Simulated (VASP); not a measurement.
# SbAs (R-3m) in VASP: a series of runs, part 4 of 5

VASP 6.6.1. The steps go on from the part before.

### Step 5. Electric field gradients, PBEsol (25.09 Å³/atom)

This run uses another cell than the first one, of 25.09 Å³/atom.

INCAR reads:

```
PREC     = Accurate       # precision mode
ENCUT    = 520            # plane-wave cutoff, eV
EDIFF    = 1E-8           # SCF threshold, eV
ISMEAR   = -1             # smearing method
SIGMA    = 0.05           # smearing width, eV
LREAL    = F              # projectors in reciprocal space
LASPH    = T              # aspherical terms in the spheres
NELM     = 80             # most SCF steps
ALGO     = Normal         # electronic algorithm
ISIF     = 2              # what is computed and relaxed
LWAVE    = F              # write WAVECAR
LCHARG   = F              # write CHGCAR
GGA      = PS             # functional
LEFG     = T            
NBANDS   = 12             # bands
```

KPOINTS reads:

```
Automatic mesh
0
Gamma
  11 11 11
```

POSCAR reads:

```
SbAs
1.0
    2.0060172087      1.1581745754      3.6002485385
   -2.0060172087      1.1581745754      3.6002485385
    0.0000000000     -2.3163491509      3.6002485385
Sb As
1 1
Direct
    0.5000000000      0.5000000000      0.5000000000
    0.0000000000      0.0000000000      0.0000000000
```

Potentials or basis: VASP PAW PBE potentials, release 64 (Sb, As).

On the command line:

```sh
$ cat potpaw_PBE.64/Sb/POTCAR potpaw_PBE.64/As/POTCAR > POTCAR
$ mpirun -np 1 vasp_std > vasp.out
```

OUTCAR:

```text
PREC = Accurate
   ENCUT = 520
   EDIFF = 1E-8
   ISMEAR = -1
   LREAL = F
   LASPH = T
   NELM = 80
   ISIF = 2
   GGA = PS

 ion  position               nearest neighbor table
   1  0.500  0.500  0.500-   2 2.93   2 2.93   2 2.93   2 2.93   2 2.93   2 2.93
   2  0.000  0.000  0.000-   1 2.93   1 2.93   1 2.93   1 2.93   1 2.93   1 2.93

  LATTYP: Found a trigonal (rhomboedric) cell.
 ALAT       =     4.2810352635
 COS(alpha) =     0.5608613182

  Lattice vectors:

 A1 = (   2.0060172087,   1.1581745754,   3.6002485385)
 A2 = (  -2.0060172087,   1.1581745754,   3.6002485385)
 A3 = (   0.0000000000,  -2.3163491509,   3.6002485385)

Analysis of symmetry for initial positions (statically):
=====================================================================
 Subroutine PRICEL returns:
 Original cell was already a primitive cell.

 Routine SETGRP: Setting up the symmetry group for a
 trigonal (rhombohedral) supercell.

 Subroutine GETGRP returns: Found 12 space group operations
 (whereof 12 operations were pure point group operations)
 out of a pool of 12 trial point group operations.

The static configuration has the point symmetry D_3d.

Analysis of symmetry for dynamics (positions and initial velocities):
=====================================================================
 Subroutine PRICEL returns:
 Original cell was already a primitive cell.

 Routine SETGRP: Setting up the symmetry group for a
 trigonal (rhombohedral) supercell.

 Subroutine GETGRP returns: Found 12 space group operations
 (whereof 12 operations were pure point group operations)
 out of a pool of 12 trial point group operations.

The dynamic configuration has the point symmetry D_3d.

 Subroutine INISYM returns: Found 12 space group operations
 (whereof 12 operations are pure point group operations),
 and found     1 'primitive' translations

----------------------------------------------------------------------------------------

                                     Primitive cell

  volume of cell :      50.1871

  direct lattice vectors                    reciprocal lattice vectors
     2.006017209  1.158174575  3.600248538     0.249250105  0.143904615  0.092586201
    -2.006017209  1.158174575  3.600248538    -0.249250105  0.143904615  0.092586201
     0.000000000 -2.316349151  3.600248538     0.000000000 -0.287809230  0.092586201

  length of vectors
     4.281035264  4.281035264  4.281035264     0.302334844  0.302334844  0.302334844

  position of ions in fractional coordinates (direct lattice)
     0.500000000  0.500000000  0.500000000
     0.000000000  0.000000000  0.000000000

  ion indices of the primitive-cell ions
   primitive index   ion index
                 1           1
                 2           2

----------------------------------------------------------------------------------------

 KPOINTS: Automatic mesh

Automatic generation of k-mesh.
 Grid dimensions read from file:
 generate k-points for:   11   11   11
[... 75 lines left out ...]
   NELECT =      10.0000    total number of electrons
   NUPDOWN=      -1.0000    fix difference up-down
   EMIN   =  10.00;   EMAX   =-10.00  energy-range for DOS
   EFERMI =   0.00;   METHOD = LEGACY
   ISMEAR =    -1;   SIGMA  =   0.05  broadening in eV -4-tet -1-fermi 0-gaus
   EFERMI_NEDOS =   21; number of points for ismear=-14 and -15
   IALGO  =     38    algorithm
   IMIX   =      4    mixing-type and parameters
     AMIX     =   0.40;   BMIX     =  1.00
     AMIX_MAG =   1.60;   BMIX_MAG =  1.00
  volume/ion in A,a.u.               =      25.09       169.34
  Fermi-wavevector in a.u.,A,eV,Ry     =   0.956190  1.806936 12.439788  0.914299
  Thomas-Fermi vector in A             =   2.085095
   LORBIT       =      0    0 simple, 1 ext, 2 COOP (PROOUT), +10 PAW based schemes
   GGA     = PS    functional components
   LHFCALC =     F    Hartree Fock is set to
   AEXX    =    0.0000 exact exchange contribution
   IVDW    =     0    specifies the selected vdW correction
   LEPSILON=     F    determine dielectric tensor
   LRPA    =     F    only Hartree local field effects (RPA)
 non-spin polarized calculation
  energy-cutoff  :      520.00
  volume of cell :       50.19
 maximum number of plane-waves:      1382
   NGX = 15   NGY = 15   NGZ = 15

 number of electron      10.0000001 magnetization

 Free energy of the ion-electron system (eV)
  ---------------------------------------------------
  ext. energy  EPLUGINS =         0.00000000
  ---------------------------------------------------
  free energy    TOTEN  =        -9.56288671 eV

  energy without entropy =       -9.55502090  energy(sigma->0) =       -9.55895381

 E-fermi :   6.3431     XC(G=0): -10.0475

 val. band max:        6.3313160086   @ k =  -0.4545   0.4545   0.3636
 cond. band min:       6.3574887534   @ k =   0.4545   0.0000   0.0000
 fundamental gap:      0.0261727448
 Fermi energy:         6.3431464406

 k-point     1 :       0.0000    0.0000    0.0000
  band No.  band energies     occupation
      1      -7.0833      2.00000
      2       1.2501      2.00000
      3       3.8876      2.00000
      4       5.0856      2.00000
      5       5.0856      2.00000
      6       9.9469      0.00000
      7       9.9469      0.00000
      8      10.3798      0.00000
      9      11.0485      0.00000
     10      12.1898      0.00000
     11      12.1898      0.00000
     12      14.1102      0.00000
[... 331 lines left out ...]
 k-point    24 :      -0.1818    0.1818    0.0000
  band No.  band energies     occupation
      1      -6.0236      2.00000
      2      -1.1329      2.00000
      3       3.1222      2.00000
      4       5.4402      2.00000
      5       6.3087      1.33105
      6       6.4241      0.33072
      7       6.4999      0.08330
      8      10.7616      0.00000
      9      11.8900      0.00000
     10      12.5727      0.00000
     11      15.4392      0.00000
     12      16.1510      0.00000

 [... further k-points ...]
[... 5 lines left out ...]
  --------------------------------------------------------------------------------------
  -------------------------------------------------------------------------------------
  Total       -0.6532960     -0.6532960     -1.8751910     -0.0000000      0.0000000      0.0000000
  in kB      -20.8558643    -20.8558643    -59.8637155     -0.0000000      0.0000000      0.0000000
  external PRESSURE =     -33.8584813 kB  Pullay stress =       0.0000000 kB

 VOLUME and BASIS-vectors are now :
 -----------------------------------------------------------------------------
  energy-cutoff  :      520.00
  volume of cell :       50.19
      direct lattice vectors                 reciprocal lattice vectors
     2.006017209  1.158174575  3.600248538     0.249250105  0.143904615  0.092586201
    -2.006017209  1.158174575  3.600248538    -0.249250105  0.143904615  0.092586201
     0.000000000 -2.316349151  3.600248538     0.000000000 -0.287809230  0.092586201

 POSITION                                       TOTAL-FORCE (eV/Angst)
 -----------------------------------------------------------------------------------
      0.00000     -0.00000      5.40037         0.000000     -0.000000      0.000000
      0.00000      0.00000      0.00000        -0.000000      0.000000      0.000000
 -----------------------------------------------------------------------------------
    total drift:                               -0.000000     -0.000000     -0.000000

  FREE ENERGIE OF THE ION-ELECTRON SYSTEM (eV)
  ---------------------------------------------------
  free  energy   TOTEN  =        -9.5628867137 eV

  energy  without entropy=       -9.5550208995  energy(sigma->0) =       -9.55895381

 Electric field gradients (V/A^2)
---------------------------------------------------------------------
 ion       V_xx      V_yy      V_zz      V_xy      V_xz      V_yz
---------------------------------------------------------------------
   1     -12.484   -12.484    24.968    -0.000    -0.000     0.000
   2     -19.404   -19.404    38.808    -0.000     0.000     0.000
---------------------------------------------------------------------

 Electric field gradients after diagonalization (V/A^2)
 (convention: |V_zz| > |V_xx| > |V_yy|)
----------------------------------------------------------------------
 ion       V_xx      V_yy      V_zz     asymmetry (V_yy - V_xx)/ V_zz
----------------------------------------------------------------------
   1     -12.484   -12.484    24.968       0.000
   2     -19.404   -19.404    38.808       0.000
----------------------------------------------------------------------

           NMR quadrupolar parameters

 Cq : quadrupolar parameter    Cq=e*Q*V_zz/h
 eta: asymmetry parameters     (V_yy - V_xx)/ V_zz
 Q  : nuclear electric quadrupole moment in mb (millibarn)
----------------------------------------------------------------------
 ion       Cq(MHz)       eta       Q (mb)
----------------------------------------------------------------------
   1       0.060       0.000       1.000
   2       0.094       0.000       1.000
----------------------------------------------------------------------
```

It took 29 s on 1 thread of Intel Xeon 6975P-C (Granite Rapids), shared host; peak memory 0.23 GiB.

Results:

```yaml
Free_energy: -9.5629 eV
Pressure: -3.4 GPa
Band_gap_on_the_k_mesh: zero (bands 5 and 6 overlap by 0.94 eV)
Largest_electric_field_gradient_by_atom: Sb +25.0; As +38.8 V/Å²
```

Stress tensor (GPa, compression positive):
```
-2.09  0.00  0.00
 0.00 -2.09  0.00
 0.00  0.00 -5.99
```

Levels at points of the mesh, in eV from the Fermi level:
```
           k point  band 2  band 3  band 4  band 5  band 6  band 7  band 8  band 9
(0.00, 0.00, 0.00)   -5.09   -2.46   -1.26   -1.26    3.60    3.60    4.04    4.71
```

Electric field gradients, principal values (V/Å²):
```
atom    least   middle  greatest (by size)
1 Sb  -12.484  -12.484              24.968
2 As  -19.404  -19.404              38.808
```

Caveat: the cell stands under tension; without QUAD_EFG the Cq values of the log hold for a quadrupole moment of 1 mb, not for the nuclei; the PAW data sets were made with another functional, which shifts forces and pressure a little; spin-orbit coupling is left out, which moves the levels of the heavy elements.

(Continued in part 5 of 5.)

The gap in the log of VASP goes by the Fermi energy; the results here count the filled bands.